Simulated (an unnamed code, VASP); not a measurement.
# H13C10 (amorphous poly(phenylene vinylene) with methane at 250 K) in two plane-wave programs

Wanted: the spread between two codes on one cell, functional and k mesh. Of the first pair: The structure shown is the start of the unnamed-code relaxation below; VASP solves that cell, so the two are compared at the walk's first step.

Main program and level: unnamed code; plane waves, with VASP 6.6.1 beside it; LDA.

### 1. Set-up

The cell holds 138 atoms: 60 C and 78 H. Cell: a = 9.771 Å, b = 10.127 Å, c = 11.041 Å, α = 91.3°, β = 93.0°, γ = 87.4°. As first built, before any earlier steps moved the atoms or strained the cell (in the runner's words): 3 poly(phenylene vinylene) chains of 2 units, 6 methane placed at random, at 0.92 g/cm^3; overlaps pushed apart, then 20 ps at 800 K with MMFF94 bonds, angles, torsions, charges and radii (Halgren, J. Comput. Chem. 17, 490 (1996)) in harmonic and 12-6 forms; charges of ions scaled by 0.8. Snapshot after 30 ps at 250 K and fixed volume.

### 2. The unnamed code: relaxation, LDA

The unnamed code runs on its default PAW (the set named soft_2) files.

The two programs are compared at the cell with which this relaxation starts, whose forces are those of its first step.

Input file input.yaml:

```yaml
crystal:
  lattice:
    - [9.76491, 0.22683, -0.26929]
    - [0.22683, 10.12411, -0.11301]
    - [-0.26929, -0.11301, 11.03747]
  atoms:
    - { symbol: C, position: [0.95067, 0.46452, 0.91772] }
    - { symbol: C, position: [0.96804, 0.4236, 0.04098] }
    - { symbol: C, position: [0.00182, 0.50803, 0.13214] }
    - { symbol: C, position: [0.02567, 0.46724, 0.2458] }
    - { symbol: C, position: [0.01583, 0.3389, 0.27293] }
    - { symbol: C, position: [0.9762, 0.25548, 0.18199] }
    - { symbol: C, position: [0.954, 0.29655, 0.06892] }
    - { symbol: C, position: [0.0453, 0.28808, 0.38771] }
    - { symbol: C, position: [0.11681, 0.34282, 0.47572] }
    - { symbol: C, position: [0.14234, 0.2912, 0.59086] }
    - { symbol: C, position: [0.24047, 0.34145, 0.66706] }
    - { symbol: C, position: [0.26375, 0.29764, 0.77932] }
    - { symbol: C, position: [0.18927, 0.20106, 0.82115] }
    - { symbol: C, position: [0.09253, 0.14975, 0.74447] }
    - { symbol: C, position: [0.06902, 0.19368, 0.6325] }
    - { symbol: C, position: [0.20434, 0.15364, 0.93906] }
    - { symbol: C, position: [0.28083, 0.19836, 0.02814] }
    - { symbol: C, position: [0.27845, 0.15257, 0.14873] }
    - { symbol: H, position: [0.02541, 0.41438, 0.86385] }
    - { symbol: H, position: [0.85266, 0.44094, 0.87824] }
    - { symbol: H, position: [0.96096, 0.56807, 0.90977] }
    - { symbol: H, position: [0.01016, 0.60952, 0.11353] }
    - { symbol: H, position: [0.05173, 0.5373, 0.31499] }
    - { symbol: H, position: [0.96757, 0.15442, 0.20212] }
    - { symbol: H, position: [0.9272, 0.22837, 0.99846] }
    - { symbol: H, position: [0.00901, 0.1924, 0.40049] }
    - { symbol: H, position: [0.16102, 0.43449, 0.46075] }
    - { symbol: H, position: [0.2995, 0.41832, 0.6368] }
    - { symbol: H, position: [0.341, 0.34048, 0.83634] }
    - { symbol: H, position: [0.03247, 0.07436, 0.77576] }
[... 102 atom lines left out ...]
    - { symbol: H, position: [0.18856, 0.5812, 0.86205] }
    - { symbol: C, position: [0.37724, 0.43283, 0.31419] }
    - { symbol: H, position: [0.44197, 0.38894, 0.24869] }
    - { symbol: H, position: [0.36453, 0.36538, 0.38455] }
    - { symbol: H, position: [0.27979, 0.45695, 0.27126] }
    - { symbol: H, position: [0.42174, 0.51973, 0.35087] }
kpoints:
  mp_grid: { grid: [1, 1, 1] }
hamiltonian:
  xc: lda
scf:
  occupations: { method: gaussian, width: 0.05 }
output:
  forces: true
  eigenvalues: true
  stress: true
relax:
  f_tol: 0.05
  max_steps: 70
```

Launch:

```console
$ dft run input.yaml --threads 4 --pin off --max-ram 8192MiB --backend cpu --events-out ev --progress --plain --runs-dir out
```

Numbers of over 12 decimals in the logs are rounded to 6 here.

The program printed:

```text
Warning: output.stress: scf.convergence.dr2_threshold = 1e-7 eV (the SCF's general default) is looser than the 1.08e-8 eV advised for a printed stress (1e-10 eV for each atom of the cell: 138, of which 108 are counted). What an SCF threshold leaves in a stress goes as its square root, and in the free energy as the threshold itself, and one threshold admits the most on a small cell: [figures from the program's tests c [...]
Engine: dft, x86_64-unknown-linux-gnu
Pseudopotentials: kind: paw
Pseudopotential: C, paw, valence charge 4, recommended cutoff 420 eV (normal), C.paw
Pseudopotential: H, paw, valence charge 1, recommended cutoff 420 eV (normal), H.paw
Functional definition: SPW92
  exchange = slater_x
  correlation = pw_c
Crystal: 138 atoms, lattice volume = 1089.763 Å³
Basis set: ecut = 420 eV, 21279 PW (Γ)
Bands: 297, of which v1, the nominal top of the filled ones, is band 159 counted from 1 (158 counted from 0)
Symmetry: 1 space group operations
Space group: P1 (ITA 1), of the structure as read, at distance tolerance 1.0e-4 Å
k-points: 1
Non-local potential: C, projectors of the file, l = 0: 2, l = 1: 2, l = 2: 1
Non-local potential: H, projectors of the file, l = 0: 2, l = 1: 1
PAW form: soft (Blöchl's): semilocal exchange-correlation on the pseudo side does not see the compensation charge
PAW frozen core: C, regenerated for the run's functional, and the local potential with it (the file was generated under x = pbe(κ = 0.804, μ = 0.219515), c = pbe(β = 0.066725))
PAW one-centre angular grid: C, 110 points (default); XC on 64 Gauss nodes
PAW one-centre angular grid: H, 110 points (default); XC on 64 Gauss nodes
Initial density: superposition of atomic densities (neutral atoms: chi_scale 0, normalization atom), corrected by the library's trained network
Initial wavefunctions: pseudopotential atomic-orbital guess
Functional: x = slater, c = lda
SCF iter   1: F=—  HF=-15794.434567 eV  |F-HF|=—  |Δ(HF+E_count)|=         —  Δρ=1.01e-2  dr2=8.31e-1  ethr=1.77e-3  ⟨swp⟩=6.0  Hψ=1382  notcnv=0  defer=56
preconditioner: auto → Resta (q_TF=auto, 2.222 Å⁻¹)  ε∞=2.6  [insulator: Δε(μ)=2.469 eV  Ē_g=15.854 eV  σ=0.050 eV  W_gap=1.00  n_scr=204 (ndim 8)  ℏωp=20.1 eV  f_vac=0.088  D(μ)=0.00/eV (n_scr^D=0)  ε∞_Penn≈2.6]
SCF iter   2: F=—  HF=-15794.195338 eV  |F-HF|=—  |Δ(HF+E_count)|=   2.39e-1  Δρ=4.69e-3  dr2=1.56e-1  ethr=2.61e-4  ⟨swp⟩=3.0  Hψ=456  notcnv=0  defer=133
SCF iter   3: F=—  HF=-15794.144336 eV  |F-HF|=—  |Δ(HF+E_count)|=   5.10e-2  Δρ=1.06e-3  dr2=1.62e-2  ethr=4.92e-5  ⟨swp⟩=2.0  Hψ=274  notcnv=0  defer=133
SCF iter   4: F=—  HF=-15794.141567 eV  |F-HF|=—  |Δ(HF+E_count)|=   2.77e-3  Δρ=3.06e-4  dr2=1.33e-3  ethr=5.08e-6  ⟨swp⟩=2.0  Hψ=407  notcnv=0  defer=134
SCF iter   5: F=—  HF=-15794.141605 eV  |F-HF|=—  |Δ(HF+E_count)|=   3.87e-5  Δρ=1.26e-4  dr2=2.06e-4  ethr=4.18e-7  ⟨swp⟩=2.0  Hψ=314  notcnv=0  defer=134
SCF iter   6: F=-15794.141599 eV  HF=-15794.141613 eV  |F-HF|=1.32e-5  |Δ(HF+E_count)|=   7.29e-6  Δρ=4.76e-5  dr2=3.36e-5  ethr=1.97e-8  ⟨swp⟩=13.0  Hψ=1989  notcnv=0
SCF 1 converged in 6 iterations: F = -15794.141599 eV  dr2 = 3.36e-5
  greatest PAW one-centre occupation: 0.697 electrons in one spin orbital (limit 2), on the C atom at site 47 (counted from 0), in its partial waves of l = 0
relax step   1: F+E_penalty+E_count = -15794.14159941 eV  Δ(F+E_penalty+E_count) = +0.000e0 eV  max|allowed force component| = 1.360e0 eV/Å  Δτ_max = 0.0000 Å  (6 SCF iters, dr2 threshold 6.25e-5 eV, accepted)
Initial density: handed on by an earlier stage of this run
Initial wavefunctions: those handed on with the density
iter 1 solved again at ethr=2.13e-3 eV; its pass at ethr=3.10e-3 eV (dr2=6.76e0 eV) is discarded
SCF iter   1: F=—  HF=-15801.012044 eV  |F-HF|=—  |Δ(HF+E_count)|=         —  Δρ=3.28e-2  dr2=7.10e0  ethr=2.13e-3  ⟨swp⟩=1.0  Hψ=1055  notcnv=0  defer=117
[...]
- { symbol: H, position: [0.995575, 0.155844, 0.503560] }
    - { symbol: H, position: [0.147457, 0.062415, 0.898643] }
    - { symbol: H, position: [0.333209, 0.290613, -0.028406] }
    - { symbol: H, position: [0.393585, 0.111463, 0.131202] }
    - { symbol: H, position: [0.247142, 0.208219, 0.170004] }
    - { symbol: H, position: [0.226293, 0.048932, 0.101446] }
    - { symbol: C, position: [0.587902, 0.880134, 0.034391] }
    - { symbol: C, position: [0.603108, 0.819540, 0.155301] }
    - { symbol: C, position: [0.710556, 0.729313, 0.185987] }
    - { symbol: C, position: [0.711907, 0.657802, 0.291018] }
    - { symbol: C, position: [0.610039, 0.680571, 0.373977] }
    - { symbol: C, position: [0.506459, 0.775925, 0.346118] }
    - { symbol: C, position: [0.501734, 0.841713, 0.238027] }
    - { symbol: C, position: [0.612296, 0.607555, 0.484743] }
    - { symbol: C, position: [0.569324, 0.657317, 0.590438] }
    - { symbol: C, position: [0.578765, 0.585908, 0.702340] }
    - { symbol: C, position: [0.617310, 0.651056, 0.810745] }
    - { symbol: C, position: [0.636955, 0.582955, 0.917250] }
    - { symbol: C, position: [0.614090, 0.448460, 0.922640] }
    - { symbol: C, position: [0.568233, 0.385521, 0.815491] }
    - { symbol: C, position: [0.553850, 0.451342, 0.707272] }
    - { symbol: C, position: [0.641599, 0.380732, 1.035926] }
    - { symbol: C, position: [0.606295, 0.259263, 1.063059] }
    - { symbol: C, position: [0.641892, 0.197749, 0.181071] }
    - { symbol: H, position: [0.538906, 0.980339, 0.037258] }
    - { symbol: H, position: [0.686221, 0.884207, 0.990637] }
    - { symbol: H, position: [0.520950, 0.820340, 0.973040] }
    - { symbol: H, position: [0.794803, 0.712823, 0.124800] }
    - { symbol: H, position: [0.795253, 0.583847, 0.310580] }
    - { symbol: H, position: [0.425641, 0.795216, 0.410106] }
    - { symbol: H, position: [0.414154, 0.909451, 0.214240] }
    - { symbol: H, position: [0.660410, 0.507441, 0.482735] }
    - { symbol: H, position: [0.536354, 0.762635, 0.595939] }
    - { symbol: H, position: [0.637527, 0.756505, 0.808842] }
    - { symbol: H, position: [0.671308, 0.634090, 1.000811] }
    - { symbol: H, position: [0.542542, 0.281671, 0.818475] }
    - { symbol: H, position: [0.518900, 0.398809, 0.624262] }
    - { symbol: H, position: [0.699668, 0.437148, 0.106096] }
    - { symbol: H, position: [0.546039, 0.201467, 0.995512] }
    - { symbol: H, position: [0.552320, 0.195847, 0.238476] }
    - { symbol: H, position: [0.678398, 0.093231, 0.171010] }
    - { symbol: H, position: [0.721657, 0.252128, 0.232676] }
    - { symbol: C, position: [0.193096, 0.784820, 0.513593] }
    - { symbol: C, position: [0.124561, 0.823152, 0.395707] }
    - { symbol: C, position: [0.011840, 0.912179, 0.390897] }
    - { symbol: C, position: [0.950947, 0.951859, 0.281220] }
    - { symbol: C, position: [1.000748, 0.904606, 0.171344] }
    - { symbol: C, position: [0.114932, 0.816563, 0.176323] }
[...]
- { symbol: C, position: [0.479963, 0.075732, 0.535075] }
    - { symbol: C, position: [0.378642, 0.090892, 0.432395] }
[...]
- { symbol: C, position: [0.930873, 0.584121, 0.555421] }
[...]
- { symbol: C, position: [0.363895, 0.581945, 0.084366] }
[...]
- { symbol: C, position: [0.380991, 0.915849, 0.774040] }
[...]
- { symbol: C, position: [0.748353, 0.271563, 0.468656] }
[...]
- { symbol: C, position: [0.221544, 0.640085, 0.820516] }
    - { symbol: H, position: [0.213133, 0.743045, 0.853727] }
    - { symbol: H, position: [0.330740, 0.612814, 0.810441] }
    - { symbol: H, position: [0.165266, 0.631452, 0.732086] }
    - { symbol: H, position: [0.178851, 0.574214, 0.885141] }
    - { symbol: C, position: [0.410137, 0.423901, 0.335967] }
    - { symbol: H, position: [0.510847, 0.421151, 0.295815] }
    - { symbol: H, position: [0.418853, 0.379065, 0.426008] }
    - { symbol: H, position: [0.336840, 0.370725, 0.276307] }
    - { symbol: H, position: [0.373854, 0.527690, 0.345903] }
```

Wall time 2 min (4 threads of AMD EPYC 9R45 (Zen 5), shared host); peak memory 1.2 GiB.

In the SCF lines HF is the Harris–Foulkes energy and dr2 the Hartree energy of the density residual, in eV; the loop may stop once dr2 is under the threshold and the program's other checks hold. Hψ counts applications of the Hamiltonian.

### 3. VASP: single point, LDA, start cell, pair 1

The same cell, functional (in two slightly different forms), mesh and smearing now go to VASP, with its own data sets.

Lines of VASP's logs that name or quote its potential files are left out.

Input file INCAR:

```
SYSTEM = H13C10
PREC = Accurate
ENCUT = 520
EDIFF = 1E-06
NELM = 120
ISMEAR = 0
SIGMA = 0.05
LREAL = Auto
ALGO = Normal
GGA = CA
NBANDS = 255
LORBIT = 11
LWAVE = .FALSE.
LCHARG = .FALSE.
ISIF = 2
LASPH = .TRUE.
GGA_COMPAT = .FALSE.
EFERMI = MIDGAP
```

Input file POSCAR:

```
H13C10
1.0
    9.7649100000      0.2268300000     -0.2692900000
    0.2268300000     10.1241100000     -0.1130100000
   -0.2692900000     -0.1130100000     11.0374700000
C H
60 78
Direct
    0.9506657133      0.4645220139      0.9177194051
    0.9680428993      0.4235977665      0.0409835819
    0.0018175767      0.5080269738      0.1321409330
    0.0256744165      0.4672365465      0.2458005563
    0.0158347580      0.3388991316      0.2729305840
    0.9761951665      0.2554828796      0.1819938552
    0.9539968706      0.2965488982      0.0689211213
    0.0453011833      0.2880786181      0.3877115789
    0.1168104208      0.3428216927      0.4757157354
    0.1423423030      0.2912044617      0.5908637011
    0.2404714518      0.3414461316      0.6670589714
    0.2637454137      0.2976405810      0.7793235555
    0.1892715964      0.2010611701      0.8211474977
    0.0925262817      0.1497459580      0.7444676355
    0.0690219590      0.1936784878      0.6324977127
    0.2043367742      0.1536405563      0.9390638225
    0.2808306301      0.1983561783      0.0281442316
    0.2784505282      0.1525711673      0.1487320926
    0.5563040565      0.8867405069      0.0048215455
    0.5766266661      0.8278078645      0.1213530240
    0.6800759001      0.7387009352      0.1464573160
    0.6910895518      0.6763070845      0.2518994814
    0.6015503568      0.7044027000      0.3389088301
    0.5000841703      0.7960133187      0.3146667788
    0.4872884939      0.8550839328      0.2079058837
    0.6118086439      0.6377233127      0.4482569884
    0.5654368020      0.6814865000      0.5504142947
    0.5714932625      0.6080915480      0.6558493791
    0.5883250092      0.6677113338      0.7657088173
    0.6016285919      0.5969034146      0.8661467364
[... 102 atom lines left out ...]
    0.1558542931      0.6260983912      0.7126927984
    0.1885637157      0.5812015529      0.8620508061
    0.4419749974      0.3889379816      0.2486868212
    0.3645272384      0.3653824627      0.3845496669
    0.2797872310      0.4569478739      0.2712563280
    0.4217443398      0.5197283946      0.3508689980
```

Input file KPOINTS:

```
Automatic mesh
0
Gamma
1 1 1
0 0 0
```

PAW data sets: C and H (LDA family, release 64).

Launch:

```console
$ export OMP_NUM_THREADS=4
$ mpirun -np 1 vasp_gam
```

The program printed:

```text
[banner, memory and clock lines left out]
running    1 mpi-ranks, on    1 nodes
[...]
Offloading initialized ...    1 GPUs detected
[...]
LDA part: xc-table for (Slater(with rela. corr.)+CA(PZ))
 , standard interpolation
 POSCAR, INCAR and KPOINTS ok, starting setup
[...]
entering main loop
       N       E                     dE             d eps       ncg     rms          rms(c)
DAV:   1     0.189292276102E+04    0.18929E+04   -0.16808E+05   510   0.118E+03
DAV:   2    -0.762709489212E+03   -0.26556E+04   -0.24950E+04   629   0.276E+02
DAV:   3    -0.984572963563E+03   -0.22186E+03   -0.21970E+03   644   0.798E+01
DAV:   4    -0.989553309615E+03   -0.49803E+01   -0.49683E+01   636   0.138E+01
[...]
DAV:  15    -0.875442381654E+03    0.23466E-05   -0.19923E-05   612   0.107E-02    0.590E-03
DAV:  16    -0.875442380338E+03    0.13168E-05   -0.27641E-06   548   0.625E-03    0.285E-03
DAV:  17    -0.875442379947E+03    0.39018E-06   -0.14827E-06   484   0.444E-03
   1 F= -.87544238E+03 E0= -.87544238E+03  d E =0.000000E+00
```

OUTCAR, selected parts (step 3):

```text
  FREE ENERGIE OF THE ION-ELECTRON SYSTEM (eV)
  ---------------------------------------------------
  free  energy   TOTEN  =      -875.4423799474 eV

  energy  without entropy=     -875.4423799474  energy(sigma->0) =     -875.44237995
```

The run ends at a pressure of 16.18 GPa, with forces up to 1.4 eV/Å.

(Continued in part 2 of 2.)

[Lines on the potential files, build, host, timing and source positions are cut from VASP's logs without a mark.]

[Logs are printed without paths, hosts, clocks, repeated set-up lines and the standing remarks that a program may print on its own settings, such as how far it seeks lower states.]

[Hosts, paths, dates, database ids (printed as entryN), source tags and the programs' standing remarks are cut or masked in the printed files.]

[VASP runs that did not converge can be left out without a line of their own.]

[The MMFF94 radii named for the starting cell were scaled by 0.96; in molecules described by MMFF94, hydrogen bound to N, O or S took a small fixed 12-6 site in their place.]
